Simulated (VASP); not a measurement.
Crystal: AgB.

```xyz
2
Lattice="2.9887 0.0000 0.0000 0.0000 2.9887 0.0000 0.0000 0.0000 2.9887" Properties=species:S:1:pos:R:3 pbc="T T T"
B     1.4943    1.4943    1.4943
Ag    0.0000    0.0000    0.0000
```

The cell isn't the ideal one: Ga -> B on all its sites, in the parent's cell.

* Program: VASP 6.6.1
* Task: relaxation of cell and atoms
* Functional: PBE
* Potentials or basis: VASP PAW PBE potentials, release 64 (B, Ag)
* Cutoff: 600 eV
* k mesh: 14 × 14 × 14
* Occupations: gaussian, width 0.1 eV
* Spin: no spin polarisation

At the start: pressure -8.4 GPa; volume 13.35 Å³/atom.

How do energy, volume and symmetry change on relaxing?

Over 3 steps the energy falls by 30.8 meV/atom and the volume is 12.28 Å³/atom (-8.0 %); space group Pm-3m (No. 221, to 0.05 Å).

Step by step:
```
step  energy change (eV)  largest force (eV/Å)  pressure (GPa)  volume (Å³)
   1              0.0000                0.0000           -8.43        26.70
   2             -0.0573                0.0000            2.77        24.07
   3             -0.0615                0.0000            0.02        24.56
```

Final structure:
```
CELL_PARAMETERS angstrom
2.90694 0.00000 0.00000
0.00000 2.90694 0.00000
0.00000 0.00000 2.90694
ATOMIC_POSITIONS crystal
B 0.50000 0.50000 0.50000
Ag 0.00000 0.00000 0.00000
```

The PBE cell relaxation behind this (2 atoms in its input) took 24 s (wall time) on one MPI rank of Intel Xeon 6975P-C (Granite Rapids). Command: `mpirun -np 1 vasp_std > vasp.out`. The host was shared with other jobs.
